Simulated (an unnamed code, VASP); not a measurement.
**SiO2 (amorphous SiO2): VASP beside the unnamed code**

Aim: how closely do two programs agree when they are given the same cell, functional and k mesh? The cell is taken from a series of runs on this material, whose earlier steps may have relaxed, scaled, displaced or heated it; both programs get it as it stands.

Program: the unnamed code. Level of theory: plane waves, with VASP 6.6.1 beside it; PBE. Results are calculated unless marked as measured.

### 1. Starting point

The cell holds 84 atoms: 28 Si and 56 O. Its edges and angles: a = 10.829 Å, b = 10.829 Å, c = 10.829 Å, α = 90.0°, β = 90.0°, γ = 90.0°. As first built, before any earlier steps moved the atoms or strained the cell (in the runner's words): 84 atoms (28 Si, 56 O) placed at random at 2.2 g/cm^3, melted at 5000 K for 10 ps at fixed volume with the Morse and Coulomb pair potential with partial charges (Pedone, Malavasi, Menziani, Cormack and Segre, J. Phys. Chem. B 110, 11780 (2006)). Quenched from 5000 K to 300 K at 50 K/ps and fixed volume, held 5 ps, then minimised at fixed cell.

### 2. VASP: single point, PBE, pair 1

A single point takes one fixed geometry, so differences don't come from the geometry; what else differs is listed under the comparison.

Lines of VASP's logs that name or quote its potential files are left out.

INCAR

```
SYSTEM = SiO2
PREC = Accurate
ENCUT = 520
EDIFF = 1E-06
NELM = 120
ISMEAR = -1
SIGMA = 0.025
LREAL = Auto
ALGO = Normal
GGA = PE
NBANDS = 288
LORBIT = 11
LWAVE = .FALSE.
LCHARG = .FALSE.
ISIF = 2
LASPH = .TRUE.
GGA_COMPAT = .FALSE.
EFERMI = MIDGAP
NCORE = 2
```

POSCAR

```
SiO2
1.0
   10.8288000000      0.0000000000      0.0000000000
    0.0000000000     10.8288000000      0.0000000000
    0.0000000000      0.0000000000     10.8288000000
Si O
28 56
Direct
    0.7640900000      0.2477800000      0.6473900000
    0.5631200000      0.8143800000      0.6678400000
    0.9005600000      0.4959000000      0.6002600000
    0.7037300000      0.4164300000      0.0154800000
    0.2777500000      0.7913000000      0.7106100000
    0.6018900000      0.5113200000      0.2756700000
    0.5679000000      0.1502700000      0.0252600000
    0.9614300000      0.4764300000      0.0614100000
    0.8972600000      0.0083100000      0.7366800000
    0.6293800000      0.2380300000      0.3811900000
    0.1263300000      0.9337600000      0.8883800000
    0.1903300000      0.9040100000      0.4730200000
    0.6155000000      0.6775300000      0.9137200000
    0.1160500000      0.0711100000      0.1408000000
    0.3954300000      0.6426200000      0.0979000000
    0.5371100000      0.0955100000      0.7473200000
    0.9859000000      0.3922300000      0.3430600000
    0.3833600000      0.1257300000      0.5030200000
    0.2651100000      0.3738700000      0.4218800000
    0.7385600000      0.6923000000      0.4752300000
    0.3341700000      0.2600600000      0.1588700000
    0.1960300000      0.8027200000      0.2307200000
    0.8656400000      0.1368100000      0.2840100000
    0.9003300000      0.9164900000      0.4633000000
    0.1949200000      0.5121000000      0.6790600000
    0.2345300000      0.4375300000      0.9556100000
    0.7606800000      0.9241800000      0.9933500000
    0.9739800000      0.7597900000      0.0674800000
    0.6327100000      0.2862900000      0.0044700000
    0.8114000000      0.6136800000      0.5829600000
    0.0477900000      0.9371100000      0.4477300000
    0.6426700000      0.1996500000      0.7214100000
    0.5096900000      0.1536000000      0.4202200000
    0.0926700000      0.4434900000      0.0029300000
    0.7225300000      0.1898100000      0.2710300000
    0.9649400000      0.4487800000      0.2081400000
    0.0369100000      0.9870800000      0.7825600000
    0.9206300000      0.4606600000      0.4551900000
    0.2954000000      0.0110400000      0.4655000000
    0.8245200000      0.3828700000      0.6632600000
    0.1918500000      0.8498200000      0.6074300000
    0.8204300000      0.9744300000      0.8629700000
    0.1320300000      0.0364600000      0.9957500000
    0.3370900000      0.3518700000      0.2802800000
    0.1293300000      0.3915300000      0.3731200000
    0.2197300000      0.7951900000      0.3750400000
    0.3031000000      0.5549100000      0.0192600000
    0.5071700000      0.1084200000      0.8920700000
    0.2624600000      0.4684500000      0.5483200000
    0.4600800000      0.1800400000      0.1289400000
    0.3014800000      0.2468100000      0.4850300000
    0.8654900000      0.1453300000      0.6872200000
    0.0682100000      0.7437700000      0.1822400000
    0.4302900000      0.1126600000      0.6446900000
    0.1685100000      0.9474300000      0.2053800000
    0.0419200000      0.5102600000      0.6556100000
    0.8421900000      0.7863200000      0.4224900000
    0.7151400000      0.2405300000      0.5052000000
    0.9361800000      0.2529900000      0.3438300000
    0.0568000000      0.8158800000      0.9550500000
    0.6952900000      0.7934400000      0.9640200000
    0.6616200000      0.5349200000      0.9313900000
    0.8498800000      0.3983400000      0.0041500000
    0.4922900000      0.6864600000      0.9963400000
    0.9296800000      0.6221900000      0.0384600000
    0.6722100000      0.6065000000      0.3697800000
    0.9719600000      0.1003000000      0.1788700000
    0.2386200000      0.6495000000      0.7176200000
    0.4152500000      0.8067900000      0.6603500000
    0.5955900000      0.7144500000      0.7733800000
    0.8721500000      0.9280800000      0.6120000000
    0.2306800000      0.4354800000      0.8057100000
    0.2112300000      0.1773400000      0.1789200000
    0.2506700000      0.8744100000      0.8324500000
    0.6342600000      0.7753800000      0.5446100000
    0.6703000000      0.0352700000      0.0429200000
    0.4795700000      0.5745000000      0.2081300000
    0.5891800000      0.3798200000      0.3504800000
    0.8712800000      0.8683400000      0.0823900000
    0.3098000000      0.7468600000      0.1574500000
    0.3067600000      0.3292700000      0.0288000000
    0.5892800000      0.9561300000      0.7142200000
    0.8466200000      0.0240300000      0.3775700000
    0.6807400000      0.4712100000      0.1552500000
```

KPOINTS

```
Automatic mesh
0
Gamma
1 1 1
0 0 0
```

The projector-augmented-wave data sets are Si and O (PBE family, release 64).

Command:

```sh
> mpirun -np 8 vasp_gam
```

Numbers of over 12 decimals in the logs are rounded to 6 here.

Output:

```text
[banner, memory and clock lines left out]
running    8 mpi-ranks, on    1 nodes
[...]
LDA part: xc-table for (Slater+PW92), standard interpolation
 POSCAR, INCAR and KPOINTS ok, starting setup
[...]
entering main loop
       N       E                     dE             d eps       ncg     rms          rms(c)
DAV:   1     0.416480113738E+04    0.41648E+04   -0.26195E+05   584   0.150E+03
DAV:   2    -0.375474216854E+03   -0.45403E+04   -0.43979E+04   712   0.372E+02
DAV:   3    -0.740964949941E+03   -0.36549E+03   -0.36330E+03   696   0.113E+02
DAV:   4    -0.748348407858E+03   -0.73835E+01   -0.73566E+01   680   0.174E+01
[...]
DAV:  17    -0.654548259258E+03   -0.22972E-06   -0.72548E-05   688   0.283E-02    0.159E-02
DAV:  18    -0.654548255822E+03    0.34358E-05   -0.18240E-05   744   0.123E-02    0.102E-02
DAV:  19    -0.654548255034E+03    0.78800E-06   -0.39122E-06   592   0.435E-03
   1 F= -.65454826E+03 E0= -.65454826E+03  d E =0.000000E+00
```

From OUTCAR (step 2):

```text
  Total       13.2730577     12.4988818      4.5287461      5.1126488     -6.0950103      4.1365869
  in kB       16.7471367     15.7703287      5.7140964      6.4508292     -7.6903132      5.2192937
[...]
10.67611      4.24738      3.71493        -0.308301     -0.580065     -0.160991
      4.15133      1.36151      5.44710         1.187867      0.258698     -0.123306
      2.87082      4.04856      4.56845         0.080282     -0.203400     -0.351097
      7.99772      7.49678      5.14617         0.033779     -0.578442      0.520012
      3.61866      2.81614      1.72037        -0.600968      0.520584      0.012415
      2.12277      8.69249      2.49842        -1.327999      1.174274     -0.976586
      9.37384      1.48149      3.07549         0.977948      0.790729      0.360560
      9.74949      9.92449      5.01698         0.882579      0.500903      1.296012
      2.11075      5.54543      7.35340        -0.769272      0.035533     -0.604126
      2.53968      4.73792     10.34811        -0.045863      0.846408      1.208139
      8.23725     10.00776     10.75679         0.599827     -0.671238     -1.251923
     10.54703      8.22761      0.73073         1.297811      1.053458     -0.736770
      6.85149      3.10018      0.04840         0.075428     -0.458454     -0.485214
[...]
-----------------------------------------------------------------------------------
    total drift:                               -0.043032      0.014744     -0.010001

  FREE ENERGIE OF THE ION-ELECTRON SYSTEM (eV)
  ---------------------------------------------------
  free  energy   TOTEN  =      -654.5482550339 eV

  energy  without entropy=     -654.5482550339  energy(sigma->0) =     -654.54825503

[... 2 further parts left out ...]
[key lines of the parts left out:]
E-fermi :   2.3725
```

The run ends at a pressure of 1.27 GPa, with forces up to 2.5 eV/Å.

### 3. The unnamed code: single point, PBE, pair 1

The unnamed code runs on its default PAW (the set named soft_2) files.

The same cell, functional, mesh and smearing now go to the unnamed code, which takes its cutoff from its data sets.

input.yaml

```yaml
crystal:
  lattice:
    - [10.8288, 0.0, 0.0]
    - [0.0, 10.8288, 0.0]
    - [0.0, 0.0, 10.8288]
  atoms:
    - { symbol: Si, position: [0.76409, 0.24778, 0.64739] }
    - { symbol: Si, position: [0.56312, 0.81438, 0.66784] }
    - { symbol: Si, position: [0.90056, 0.4959, 0.60026] }
    - { symbol: Si, position: [0.70373, 0.41643, 0.01548] }
    - { symbol: Si, position: [0.27775, 0.7913, 0.71061] }
    - { symbol: Si, position: [0.60189, 0.51132, 0.27567] }
    - { symbol: Si, position: [0.5679, 0.15027, 0.02526] }
    - { symbol: Si, position: [0.96143, 0.47643, 0.06141] }
    - { symbol: Si, position: [0.89726, 0.00831, 0.73668] }
    - { symbol: Si, position: [0.62938, 0.23803, 0.38119] }
    - { symbol: Si, position: [0.12633, 0.93376, 0.88838] }
    - { symbol: Si, position: [0.19033, 0.90401, 0.47302] }
    - { symbol: Si, position: [0.6155, 0.67753, 0.91372] }
    - { symbol: Si, position: [0.11605, 0.07111, 0.1408] }
    - { symbol: Si, position: [0.39543, 0.64262, 0.0979] }
    - { symbol: Si, position: [0.53711, 0.09551, 0.74732] }
    - { symbol: Si, position: [0.9859, 0.39223, 0.34306] }
    - { symbol: Si, position: [0.38336, 0.12573, 0.50302] }
    - { symbol: Si, position: [0.26511, 0.37387, 0.42188] }
    - { symbol: Si, position: [0.73856, 0.6923, 0.47523] }
    - { symbol: Si, position: [0.33417, 0.26006, 0.15887] }
    - { symbol: Si, position: [0.19603, 0.80272, 0.23072] }
    - { symbol: Si, position: [0.86564, 0.13681, 0.28401] }
    - { symbol: Si, position: [0.90033, 0.91649, 0.4633] }
    - { symbol: Si, position: [0.19492, 0.5121, 0.67906] }
    - { symbol: Si, position: [0.23453, 0.43753, 0.95561] }
    - { symbol: Si, position: [0.76068, 0.92418, 0.99335] }
    - { symbol: Si, position: [0.97398, 0.75979, 0.06748] }
    - { symbol: O, position: [0.63271, 0.28629, 0.00447] }
    - { symbol: O, position: [0.8114, 0.61368, 0.58296] }
    - { symbol: O, position: [0.04779, 0.93711, 0.44773] }
    - { symbol: O, position: [0.64267, 0.19965, 0.72141] }
    - { symbol: O, position: [0.50969, 0.1536, 0.42022] }
    - { symbol: O, position: [0.09267, 0.44349, 0.00293] }
    - { symbol: O, position: [0.72253, 0.18981, 0.27103] }
    - { symbol: O, position: [0.96494, 0.44878, 0.20814] }
    - { symbol: O, position: [0.03691, 0.98708, 0.78256] }
    - { symbol: O, position: [0.92063, 0.46066, 0.45519] }
    - { symbol: O, position: [0.2954, 0.01104, 0.4655] }
    - { symbol: O, position: [0.82452, 0.38287, 0.66326] }
    - { symbol: O, position: [0.19185, 0.84982, 0.60743] }
    - { symbol: O, position: [0.82043, 0.97443, 0.86297] }
    - { symbol: O, position: [0.13203, 0.03646, 0.99575] }
    - { symbol: O, position: [0.33709, 0.35187, 0.28028] }
    - { symbol: O, position: [0.12933, 0.39153, 0.37312] }
    - { symbol: O, position: [0.21973, 0.79519, 0.37504] }
    - { symbol: O, position: [0.3031, 0.55491, 0.01926] }
    - { symbol: O, position: [0.50717, 0.10842, 0.89207] }
    - { symbol: O, position: [0.26246, 0.46845, 0.54832] }
    - { symbol: O, position: [0.46008, 0.18004, 0.12894] }
    - { symbol: O, position: [0.30148, 0.24681, 0.48503] }
    - { symbol: O, position: [0.86549, 0.14533, 0.68722] }
    - { symbol: O, position: [0.06821, 0.74377, 0.18224] }
    - { symbol: O, position: [0.43029, 0.11266, 0.64469] }
    - { symbol: O, position: [0.16851, 0.94743, 0.20538] }
    - { symbol: O, position: [0.04192, 0.51026, 0.65561] }
    - { symbol: O, position: [0.84219, 0.78632, 0.42249] }
    - { symbol: O, position: [0.71514, 0.24053, 0.5052] }
    - { symbol: O, position: [0.93618, 0.25299, 0.34383] }
    - { symbol: O, position: [0.0568, 0.81588, 0.95505] }
    - { symbol: O, position: [0.69529, 0.79344, 0.96402] }
    - { symbol: O, position: [0.66162, 0.53492, 0.93139] }
    - { symbol: O, position: [0.84988, 0.39834, 0.00415] }
    - { symbol: O, position: [0.49229, 0.68646, 0.99634] }
    - { symbol: O, position: [0.92968, 0.62219, 0.03846] }
    - { symbol: O, position: [0.67221, 0.6065, 0.36978] }
    - { symbol: O, position: [0.97196, 0.1003, 0.17887] }
    - { symbol: O, position: [0.23862, 0.6495, 0.71762] }
    - { symbol: O, position: [0.41525, 0.80679, 0.66035] }
    - { symbol: O, position: [0.59559, 0.71445, 0.77338] }
    - { symbol: O, position: [0.87215, 0.92808, 0.612] }
    - { symbol: O, position: [0.23068, 0.43548, 0.80571] }
    - { symbol: O, position: [0.21123, 0.17734, 0.17892] }
    - { symbol: O, position: [0.25067, 0.87441, 0.83245] }
    - { symbol: O, position: [0.63426, 0.77538, 0.54461] }
    - { symbol: O, position: [0.6703, 0.03527, 0.04292] }
    - { symbol: O, position: [0.47957, 0.5745, 0.20813] }
    - { symbol: O, position: [0.58918, 0.37982, 0.35048] }
    - { symbol: O, position: [0.87128, 0.86834, 0.08239] }
    - { symbol: O, position: [0.3098, 0.74686, 0.15745] }
    - { symbol: O, position: [0.30676, 0.32927, 0.0288] }
    - { symbol: O, position: [0.58928, 0.95613, 0.71422] }
    - { symbol: O, position: [0.84662, 0.02403, 0.37757] }
    - { symbol: O, position: [0.68074, 0.47121, 0.15525] }
kpoints:
  mp_grid: { grid: [1, 1, 1] }
hamiltonian:
  xc: pbe
scf:
  occupations: { method: fermi_dirac, width: 0.025 }
output:
  forces: true
```

Command:

```sh
> dft run input.yaml --threads 4 --pin off --max-ram 8192MiB --backend cpu --events-out ev --progress --plain --runs-dir out
```

Output:

```text
Engine: dft, aarch64-unknown-linux-gnu
Pseudopotentials: kind: paw
Pseudopotential: Si, paw, valence charge 4, recommended cutoff 420 eV (normal), Si.paw
Pseudopotential: O, paw, valence charge 6, recommended cutoff 420 eV (normal), O.paw
Functional definition: PBE
  parameter kappa = 0.804
  parameter beta = 0.066725
  exchange = pbe_x(kappa = kappa, mu = beta*pi^2/3)
  correlation = pbe_c(beta = beta)
Crystal: 84 atoms, lattice volume = 1269.817 Å³
Basis set: ecut = 420 eV, 24837 PW (Γ), exchange–correlation on 150×150×150 points (8 copies of the dense FFT grid, shifted against one another)
Bands: 308, of which v1, the nominal top of the filled ones, is band 224 counted from 1 (223 counted from 0)
Symmetry: 1 space group operations
Space group: P1 (ITA 1), of the structure as read, at distance tolerance 1.1e-4 Å
k-points: 1
Non-local potential: Si, projectors of the file, l = 0: 2, l = 1: 2, l = 2: 2
Non-local potential: O, projectors of the file, l = 0: 2, l = 1: 2, l = 2: 1
PAW form: soft (Blöchl's): semilocal exchange-correlation on the pseudo side does not see the compensation charge
PAW one-centre angular grid: Si, 110 points (default); XC on 64 Gauss nodes
PAW one-centre angular grid: O, 110 points (default); XC on 64 Gauss nodes
Initial density: superposition of atomic densities (neutral atoms: chi_scale 0, normalization atom), corrected by the library's trained network
Initial wavefunctions: pseudopotential atomic-orbital guess
Functional: x = pbe(κ = 0.804, μ = 0.219515), c = pbe(β = 0.066725)
SCF iter   1: F=—  HF=-49664.524155 eV  |F-HF|=—  |Δ(HF+E_count)|=         —  Δρ=1.95e-3  dr2=3.94e-2  ethr=1.77e-3  ⟨swp⟩=7.0  Hψ=1532  notcnv=0  defer=50
preconditioner: auto → Resta (q_TF=auto, 2.293 Å⁻¹)  ε∞=2.8  [insulator: Δε(μ)=4.531 eV  Ē_g=16.239 eV  σ=0.025 eV  W_gap=1.00  n_scr=250 (ndim 8)  ℏωp=22.1 eV  f_vac=0.249  D(μ)=0.00/eV (n_scr^D=0)  ε∞_Penn≈2.8]
SCF iter   2: F=—  HF=-49664.526054 eV  |F-HF|=—  |Δ(HF+E_count)|=   1.90e-3  Δρ=9.38e-4  dr2=8.04e-3  ethr=8.79e-6  ⟨swp⟩=2.0  Hψ=527  notcnv=0  defer=80
SCF iter   3: F=—  HF=-49664.530208 eV  |F-HF|=—  |Δ(HF+E_count)|=   4.15e-3  Δρ=3.68e-4  dr2=1.98e-3  ethr=1.79e-6  ⟨swp⟩=2.0  Hψ=405  notcnv=0  defer=32
automatic band count: iteration 3 solves 260 bands in place of 308: the levels show a gap, and the empty bands left out lie too high to hold charge; the band table lists the bands solved (type scf.n_extra_bands for more)
SCF iter   4: F=—  HF=-49664.530654 eV  |F-HF|=—  |Δ(HF+E_count)|=   4.45e-4  Δρ=1.01e-4  dr2=1.71e-4  ethr=4.42e-7  ⟨swp⟩=2.0  Hψ=403  notcnv=0  defer=32
SCF iter   5: F=—  HF=-49664.530670 eV  |F-HF|=—  |Δ(HF+E_count)|=   1.69e-5  Δρ=6.31e-5  dr2=4.24e-5  ethr=3.82e-8  ⟨swp⟩=2.0  Hψ=449  notcnv=0  defer=32
SCF iter   6: F=—  HF=-49664.528374 eV  |F-HF|=—  |Δ(HF+E_count)|=   2.30e-3  Δρ=1.64e-5  dr2=3.47e-6  ethr=9.47e-9  ⟨swp⟩=2.0  Hψ=452  notcnv=0  defer=32
SCF iter   7: F=—  HF=-49664.528373 eV  |F-HF|=—  |Δ(HF+E_count)|=   1.44e-6  Δρ=6.31e-6  dr2=5.20e-7  ethr=7.74e-10  ⟨swp⟩=2.0  Hψ=448  notcnv=0  defer=32
SCF iter   8: F=—  HF=-49664.528372 eV  |F-HF|=—  |Δ(HF+E_count)|=   3.32e-7  Δρ=3.55e-6  dr2=1.38e-7  ethr=2.23e-11  ⟨swp⟩=4.0  Hψ=931  notcnv=0
SCF iter   9: F=-49664.528372 eV  HF=-49664.528372 eV  |F-HF|=1.54e-8  |Δ(HF+E_count)|=   8.04e-8  Δρ=7.47e-7  dr2=9.45e-9  ethr=2.23e-11  ⟨swp⟩=4.0  Hψ=879  notcnv=0
SCF 1 converged in 9 iterations: F = -49664.528372 eV  dr2 = 9.45e-9
  greatest PAW one-centre occupation: 0.868 electrons in one spin orbital (limit 2), on the O atom at site 40 (counted from 0), in its partial waves of l = 0
SCF converged after 9 iterations
Free energy (F): -49664.528372 eV
Harris-Foulkes:  -49664.528372 eV  (|F-HF|=1.54e-8)
Internal energy: -49664.528372 eV  (E = F + TS)
E sigma→0 (E₀):  -49664.528372 eV
Fermi energy:    3.581533 eV
--- Per-component energies (eV) ---
  E_band       = -2606.026404
  E_kinetic    = 11254.900262
  E_local      = -35580.740168  (includes V_loc(G=0)·N_el)
  E_nonlocal   = 3357.084959
  E_hartree    = 13566.631933
  E_xc         = -5708.502006
  E_vxc        = -6625.064027  (∫ρ·V_xc dr)
  E_paw        = -23275.576731  (= ΣΔE_a)
  E_vpaw       = -2145.618297  (= ΣTr[D̂ρ^β])
  E_aug_tail   = 0.144681  (compensation charges beyond the density's cutoff)
  E_ewald      = -13278.471302
  E_smearing   = -0.000000  (= −TS)
  E_closure    = 0.000000  (closes the sum)
  Σ components = -49664.528372   (vs F -49664.528372, Δ=0.00e0)
--- Forces (eV/Å), atoms counted from 1 ---
  atom   1  Si    -0.75934222    -1.18541449    -0.99769742
  atom   2  Si    -0.26287799     0.70989920     1.38531429
  atom   3  Si     1.03268110    -0.76647792    -1.43214375
  atom   4  Si    -0.89158898     1.39983665     1.67379539
  atom   5  Si     0.02871871     0.26906303    -0.27202908
  atom   6  Si    -0.08730029    -0.38069377    -1.15873567
  atom   7  Si     0.36001996     0.23892277    -0.95332847
  atom   8  Si     0.42252685     0.93115143     0.88484342
  atom   9  Si    -0.47981942    -0.24464421     0.45743239
  atom  10  Si     0.42319467     0.26262345     1.19826651
  atom  11  Si    -1.90315313    -1.19618758     1.27008821
  atom  12  Si    -0.13495295     0.11326285    -0.44552780
  atom  13  Si     0.03365008     0.22686693     1.14450040
  atom  14  Si    -0.15218084    -1.16798654    -0.13705280
  atom  15  Si     0.66364552    -1.72102167     0.22376496
  atom  16  Si     1.34027691    -0.44453012    -1.03700965
  atom  17  Si    -0.31968909    -0.59441729    -0.15217403
  atom  18  Si     1.19765600     0.27612280    -0.12209290
  atom  19  Si     0.06213061    -0.23386220    -0.35344176
  atom  20  Si     0.05329526    -0.56953374     0.53933254
  atom  21  Si    -0.62515039     0.53312454     0.00096423
  atom  22  Si    -1.36112927     1.19111170    -0.96546814
  atom  23  Si     0.98671389     0.81372657     0.38156304
  atom  24  Si     0.89354083     0.50712140     1.31307215
[...]
atom  77  O     -0.50211068     0.11283282     0.79385607
  atom  78  O     -0.73003089     0.38341312     0.18192476
  atom  79  O     -0.80960679     0.75413967     0.97613872
  atom  80  O      0.89570194     0.33441505    -0.16306263
  atom  81  O      0.24065602    -0.49120479    -0.88840853
  atom  82  O      0.51074733    -0.13203614     0.04613059
  atom  83  O     -0.75699999    -0.24529073    -0.04529307
  atom  84  O      0.69773133    -0.05825647     0.01563614
  max |Σ_I F_I| component: 4.38e-5 eV/Å
```

The job ended after 11 s (4 threads of Arm Neoverse V1, shared host; peak memory 1.4 GiB).

In the SCF lines HF is the Harris–Foulkes energy and dr2 the Hartree energy of the density residual, in eV; the loop may stop once dr2 is under the threshold and the program's other checks hold. Hψ counts applications of the Hamiltonian.

[end of part 1 of 2]

[Lines on the potential files, build, host, timing and source positions are cut from VASP's logs without a mark.]

[Logs are printed without paths, hosts, clocks, repeated set-up lines and the standing remarks that a program may print on its own settings, such as how far it seeks lower states.]

[Hosts, paths, dates, database ids (printed as entryN), source tags and the programs' standing remarks are cut or masked in the printed files.]

[VASP runs that did not converge can be left out without a line of their own.]
